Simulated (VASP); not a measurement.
# NdTe (Immm) in VASP: electric field gradients with PBE

Aim: the electric field gradients of NdTe with PBE.

Program: VASP 6.6.1. These are calculated values, not measurements. Logs are shortened: lines on timing, memory, paths and dates and some standing lists are left out, and cuts for length are marked.

### Step 1. The cell of the first run

The structure is orthorhombic, space group Immm (No. 71). Conventional cell: a = 4.420 Å, b = 4.464 Å, c = 6.282 Å, α = 90.00°, β = 90.00°, γ = 90.00°. Nd (site symmetry mmm) has 6 Te at 3.14 Å as nearest neighbours. Te (site symmetry mmm) has 6 Nd at 3.14 Å as nearest neighbours.

### Step 2. Electric field gradients, PBE, collinear spin, typed start (xy shear strain of +1 %, PAW files)

Contents of INCAR:

```
SYSTEM = NdTe
PREC = Accurate ; ENCUT = 520
EDIFF = 1E-8 ; ISMEAR = -1
SIGMA = 0.05 ; LREAL = .False.
LASPH = .True. ; NELM = 150
ALGO = Normal ; ISIF = 2
LWAVE = .False. ; LCHARG = .False.
ISPIN = 2 ; MAGMOM = 3 0
LORBIT = 11 ; LMAXMIX = 6
GGA = PE ; LEFG = .True.
NBANDS = 21
```

Contents of KPOINTS:

```
regular mesh
0
Gamma
  9 9 9
  0 0 0
```

Contents of POSCAR:

```
NdTe
1.0
    0.0157050000      3.1410000000      3.1410000000
    3.1410000000      0.0157050000      3.1410000000
    3.1567050000      3.1567050000      0.0000000000
Nd Te
1 1
Direct
    0.0000000000      0.0000000000      0.0000000000
    0.5000000000      0.5000000000      0.5000000000
```

Potentials or basis: VASP PAW PBE potentials, release 64 (Nd, Te).

Started as:

```sh
cat potpaw_PBE.64/Nd/POTCAR potpaw_PBE.64/Te/POTCAR > POTCAR
mpirun -np 1 vasp_std > vasp.out
```

OUTCAR:

```text
SYSTEM = NdTe
   PREC = Accurate
   ENCUT = 520
   EDIFF = 1E-8
   ISMEAR = -1
   LREAL = .False.
   LASPH = .True.
   NELM = 150
   ISIF = 2
   ISPIN = 2
   LORBIT = 11
   GGA = PE

 ion  position               nearest neighbor table
   1  0.000  0.000  0.000-   2 3.14   2 3.14   2 3.14   2 3.14   2 3.14   2 3.14
   2  0.500  0.500  0.500-   1 3.14   1 3.14   1 3.14   1 3.14   1 3.14   1 3.14

  LATTYP: Found a body centered orthorhombic cell.
 ALAT       =     4.4198345754
 B/A-ratio  =     1.0100502513
 C/A-ratio  =     1.4213201632

  Lattice vectors:

 A1 = (   3.1410000000,   0.0157050000,  -3.1410000000)
 A2 = (  -3.1410000000,  -0.0157050000,  -3.1410000000)
 A3 = (   0.0157050000,   3.1410000000,   3.1410000000)

Analysis of symmetry for initial positions (statically):
=====================================================================
 Subroutine PRICEL returns:
 Original cell was already a primitive cell.

 Routine SETGRP: Setting up the symmetry group for a
 body centered orthorhombic supercell.

 Subroutine GETGRP returns: Found  8 space group operations
 (whereof  8 operations were pure point group operations)
 out of a pool of  8 trial point group operations.

The static configuration has the point symmetry D_2h.

Analysis of symmetry for dynamics (positions and initial velocities):
=====================================================================
 Subroutine PRICEL returns:
 Original cell was already a primitive cell.

 Routine SETGRP: Setting up the symmetry group for a
 body centered orthorhombic supercell.

 Subroutine GETGRP returns: Found  8 space group operations
 (whereof  8 operations were pure point group operations)
 out of a pool of  8 trial point group operations.

The dynamic configuration has the point symmetry D_2h.

Analysis of structural, dynamic, and magnetic symmetry:
=====================================================================
 Subroutine PRICEL returns:
 Original cell was already a primitive cell.

 Routine SETGRP: Setting up the symmetry group for a
 body centered orthorhombic supercell.

 Subroutine GETGRP returns: Found  8 space group operations
 (whereof  8 operations were pure point group operations)
 out of a pool of  8 trial point group operations.

The overall configuration has the point symmetry D_2h.

 Subroutine INISYM returns: Found  8 space group operations
 (whereof  8 operations are pure point group operations),
 and found     1 'primitive' translations

----------------------------------------------------------------------------------------

                                     Primitive cell

  volume of cell :      61.9759

  direct lattice vectors                    reciprocal lattice vectors
     0.015705000  3.141000000  3.141000000    -0.159984897  0.159984897  0.159184973
     3.141000000  0.015705000  3.141000000     0.159984897 -0.159984897  0.159184973
     3.156705000  3.156705000  0.000000000     0.158393008  0.158393008 -0.159184973

  length of vectors
     4.442072562  4.442072562  4.464255023     0.276640905  0.276640905  0.274802739

  position of ions in fractional coordinates (direct lattice)
     0.000000000  0.000000000  0.000000000
     0.500000000  0.500000000  0.500000000

  ion indices of the primitive-cell ions
   primitive index   ion index
                 1           1
                 2           2

----------------------------------------------------------------------------------------

 KPOINTS: regular mesh

Automatic generation of k-mesh.
 Grid dimensions read from file:
 generate k-points for:    9    9    9

 Generating k-lattice:

  Cartesian coordinates                     Fractional coordinates (reciprocal lattice)
    -0.017776100  0.017776100  0.017687219     0.111111111  0.000000000  0.000000000
     0.017776100 -0.017776100  0.017687219     0.000000000  0.111111111  0.000000000
     0.017599223  0.017599223 -0.017687219     0.000000000  0.000000000  0.111111111

  Length of vectors
     0.030737878  0.030737878  0.030533638

  Shift w.r.t. Gamma in fractional coordinates (k-lattice)
     0.000000000  0.000000000  0.000000000

 Subroutine IBZKPT returns following result:
 ===========================================

 Found    125 irreducible k-points:

 Following reciprocal coordinates:
            Coordinates               Weight
  0.000000  0.000000  0.000000      1.000000
  0.111111  0.000000  0.000000      4.000000
  0.222222  0.000000  0.000000      4.000000
  0.333333  0.000000  0.000000      4.000000
  0.444444  0.000000  0.000000      4.000000
  0.111111  0.111111  0.000000      2.000000
[... 16 lines left out ...]
 -0.333333  0.333333  0.000000      2.000000
  0.444444  0.444444  0.000000      2.000000
 [... further k-points ...]
   k-points           NKPTS =    125   k-points in BZ     NKDIM =    125   number of bands    NBANDS=     21
   number of dos      NEDOS =    301   number of ions     NIONS =      2
   total plane-waves  NPLWV =  46656
   dimension x,y,z NGX =    36 NGY =   36 NGZ =   36
   dimension x,y,z NGXF=    72 NGYF=   72 NGZF=   72
   ions per type =               1   1
   NGX,Y,Z   is equivalent  to a cutoff of  13.47, 13.47, 13.41 a.u.
   NGXF,Y,Z  is equivalent  to a cutoff of  26.95, 26.95, 26.81 a.u.
 SYSTEM =  NdTe
   PREC   = accura    normal or accurate (medium, high low for compatibility)
   ISTART =      0    job   : 0-new  1-cont  2-samecut
   ICHARG =      2    charge: 1-file 2-atom 10-const
   ISPIN  =      2    spin polarized calculation?
   LNONCOLLINEAR =      F non collinear calculations
   LSORBIT =      F    spin-orbit coupling
   LASPH  =      T    aspherical Exc in radial PAW
   ENCUT  =  520.0 eV  38.22 Ry    6.18 a.u.   8.26  8.26  8.30*2*pi/ulx,y,z
   NELM   =    150;   NELMIN=  2; NELMDL= -5     # of ELM steps
   EDIFF  = 0.1E-07   stopping-criterion for ELM
   LREAL  =      F    real-space projection
   EDIFFG = 0.1E-06   stopping-criterion for IOM
   NSW    =      0    number of steps for IOM
   IBRION =     -1    ionic relax: 0-MD 1-quasi-New 2-CG
   NFREE  =      0    steps in history (QN), initial steepest desc. (CG)
   ISIF   =      2    stress and relaxation
   ISYM   =      2    0-nonsym 1-usesym 2-fastsym
   POTIM  = 0.5000    time-step for ionic-motion
   TEBEG  =    0.0;   TEEND  =   0.0 temperature during run
   PSTRESS=    0.0 pullay stress
   NELECT =      20.0000    total number of electrons
   NUPDOWN=      -1.0000    fix difference up-down
   EMIN   =  10.00;   EMAX   =-10.00  energy-range for DOS
   EFERMI =   0.00;   METHOD = LEGACY
   ISMEAR =    -1;   SIGMA  =   0.05  broadening in eV -4-tet -1-fermi 0-gaus
   EFERMI_NEDOS =   21; number of points for ismear=-14 and -15
   IALGO  =     38    algorithm
   IMIX   =      4    mixing-type and parameters
     AMIX     =   0.40;   BMIX     =  1.00
     AMIX_MAG =   1.60;   BMIX_MAG =  1.00
  volume/ion in A,a.u.               =      30.99       209.12
  Fermi-wavevector in a.u.,A,eV,Ry     =   1.122907  2.121987 17.155864  1.260920
  Thomas-Fermi vector in A             =   2.259570
   LORBIT       =     11    0 simple, 1 ext, 2 COOP (PROOUT), +10 PAW based schemes
   GGA     = PE    functional components
   LHFCALC =     F    Hartree Fock is set to
   AEXX    =    0.0000 exact exchange contribution
   IVDW    =     0    specifies the selected vdW correction
   LEPSILON=     F    determine dielectric tensor
   LRPA    =     F    only Hartree local field effects (RPA)
 spin polarized calculation
  energy-cutoff  :      520.00
  volume of cell :       61.98
 maximum number of plane-waves:      1687
 NGX is ok and might be reduce to    36
   NGX = 17   NGY = 17   NGZ = 17

 number of electron      19.9999997 magnetization       3.6793343

 Free energy of the ion-electron system (eV)
  ---------------------------------------------------
  ext. energy  EPLUGINS =         0.00000000
  ---------------------------------------------------
  free energy    TOTEN  =       -12.86981003 eV

  energy without entropy =      -12.83262119  energy(sigma->0) =      -12.85121561

 E-fermi :   6.7256     XC(G=0):  -9.8406

 val. band max:        6.7247620894   @ k =  -0.4444  -0.0000   0.2222
 cond. band min:       6.7269523940   @ k =  -0.4444   0.1111   0.0000
 fundamental gap:      0.0021903046
 Fermi energy:         6.7255732448

 spin component 1

 k-point     1 :       0.0000    0.0000    0.0000
  band No.  band energies     occupation
      1     -30.8777      1.00000
      2     -12.1413      1.00000
      3     -12.1363      1.00000
      4     -12.1313      1.00000
      5      -5.6119      1.00000
      6       4.6093      1.00000
[... 13 lines left out ...]
     20       7.7356      0.00000
     21       8.5984      0.00000
[... 529 lines left out ...]
 k-point    24 :       0.4444    0.4444    0.0000
  band No.  band energies     occupation
      1     -30.8592      1.00000
      2     -12.3619      1.00000
      3     -12.2318      1.00000
      4     -12.2191      1.00000
      5      -5.0613      1.00000
      6       2.8046      1.00000
[... 13 lines left out ...]
     20      10.2510      0.00000
     21      10.8419      0.00000

 [... further k-points ...]

 spin component 2

 k-point     1 :       0.0000    0.0000    0.0000
  band No.  band energies     occupation
      1     -29.3053      1.00000
      2     -10.9545      1.00000
      3     -10.9470      1.00000
      4     -10.9407      1.00000
      5      -5.5741      1.00000
      6       4.7829      1.00000
[... 13 lines left out ...]
     20       9.4096      0.00000
     21       9.4159      0.00000
[... 529 lines left out ...]
 k-point    24 :       0.4444    0.4444    0.0000
  band No.  band energies     occupation
      1     -29.2832      1.00000
      2     -11.2119      1.00000
      3     -11.0598      1.00000
      4     -11.0431      1.00000
      5      -5.0645      1.00000
      6       3.0191      1.00000
[... 13 lines left out ...]
     20      11.0129      0.00000
     21      11.4229      0.00000

 [... further k-points ...]

------------------------ aborting loop because EDIFF is reached ----------------------------------------

  FORCE on cell =-STRESS in cart. coord.  units (eV):
  Direction    XX          YY          ZZ          XY          YZ          ZX
  --------------------------------------------------------------------------------------
  -------------------------------------------------------------------------------------
  Total        1.5303478      1.5303478      1.5255466     -0.0543990     -0.0000000      0.0000000
  in kB       39.5619589     39.5619589     39.4378401     -1.4063012     -0.0000000      0.0000000
  external PRESSURE =      39.5205860 kB  Pullay stress =       0.0000000 kB

 VOLUME and BASIS-vectors are now :
 -----------------------------------------------------------------------------
  energy-cutoff  :      520.00
  volume of cell :       61.98
      direct lattice vectors                 reciprocal lattice vectors
     0.015705000  3.141000000  3.141000000    -0.159984897  0.159984897  0.159184973
     3.141000000  0.015705000  3.141000000     0.159984897 -0.159984897  0.159184973
     3.156705000  3.156705000  0.000000000     0.158393008  0.158393008 -0.159184973

 POSITION                                       TOTAL-FORCE (eV/Angst)
 -----------------------------------------------------------------------------------
      0.00000      0.00000      0.00000         0.000000      0.000000      0.000000
      3.15671      3.15671      3.14100        -0.000000     -0.000000      0.000000
 -----------------------------------------------------------------------------------
    total drift:                               -0.000000      0.000000      0.000000

  FREE ENERGIE OF THE ION-ELECTRON SYSTEM (eV)
  ---------------------------------------------------
  free  energy   TOTEN  =       -12.8698100324 eV

  energy  without entropy=      -12.8326211894  energy(sigma->0) =      -12.85121561

 Electric field gradients (V/A^2)
---------------------------------------------------------------------
 ion       V_xx      V_yy      V_zz      V_xy      V_xz      V_yz
---------------------------------------------------------------------
   1       0.043     0.043    -0.086    -0.120     0.002     0.002
   2      -0.022    -0.022     0.044     2.030     0.000     0.000
---------------------------------------------------------------------

 Electric field gradients after diagonalization (V/A^2)
 (convention: |V_zz| > |V_xx| > |V_yy|)
----------------------------------------------------------------------
 ion       V_xx      V_yy      V_zz     asymmetry (V_yy - V_xx)/ V_zz
----------------------------------------------------------------------
   1      -0.087    -0.076     0.163       0.067
   2       2.008     0.044    -2.052       0.957
----------------------------------------------------------------------

           NMR quadrupolar parameters

 Cq : quadrupolar parameter    Cq=e*Q*V_zz/h
 eta: asymmetry parameters     (V_yy - V_xx)/ V_zz
 Q  : nuclear electric quadrupole moment in mb (millibarn)
----------------------------------------------------------------------
 ion       Cq(MHz)       eta       Q (mb)
----------------------------------------------------------------------
   1       0.000       0.067       1.000
   2      -0.005       0.957       1.000
----------------------------------------------------------------------

 total charge

# of ion       s       p       d       f       tot
--------------------------------------------------
    1        1.981   5.466   0.452   3.365  11.264
    2        1.341   2.156   0.032   0.000   3.529
--------------------------------------------------
tot          3.322   7.622   0.484   3.365  14.792

 magnetization (x)

# of ion       s       p       d       f       tot
--------------------------------------------------
    1       -0.015  -0.125   0.081   3.301   3.243
    2       -0.006  -0.048   0.011   0.000  -0.042
--------------------------------------------------
tot         -0.021  -0.172   0.093   3.301   3.201
```

Wall time 11 min (1 thread of AMD EPYC 9R45 (Zen 5), shared host); peak memory 0.43 GiB.

What came out:

| Property | Result |
| --- | --- |
| Free energy | -12.8698 eV |
| Pressure | 4.0 GPa |
| Band gap on the k mesh | none (metal or under the smearing width) |
| Net moment | 3.68 μB per cell |
| Site moments | Nd +3.24; Te -0.04 μB |
| Valence electrons inside the program's atomic spheres | Nd 11.26; Te 3.53 |

Electric field gradients, principal values (V/Å²):
| atom | Vxx | Vyy | Vzz |
| --- | --- | --- | --- |
| 1 Nd | -0.076 | -0.087 | 0.163 |
| 2 Te | 0.044 | 2.008 | -2.052 |

Caveat: the magnetic or orbital state may not be the lowest; spin-orbit coupling is left out, which moves the levels of the heavy elements; without U or exact exchange the f levels are misplaced, which can shift volumes. The state reached can hang on the start; a lower one may exist.
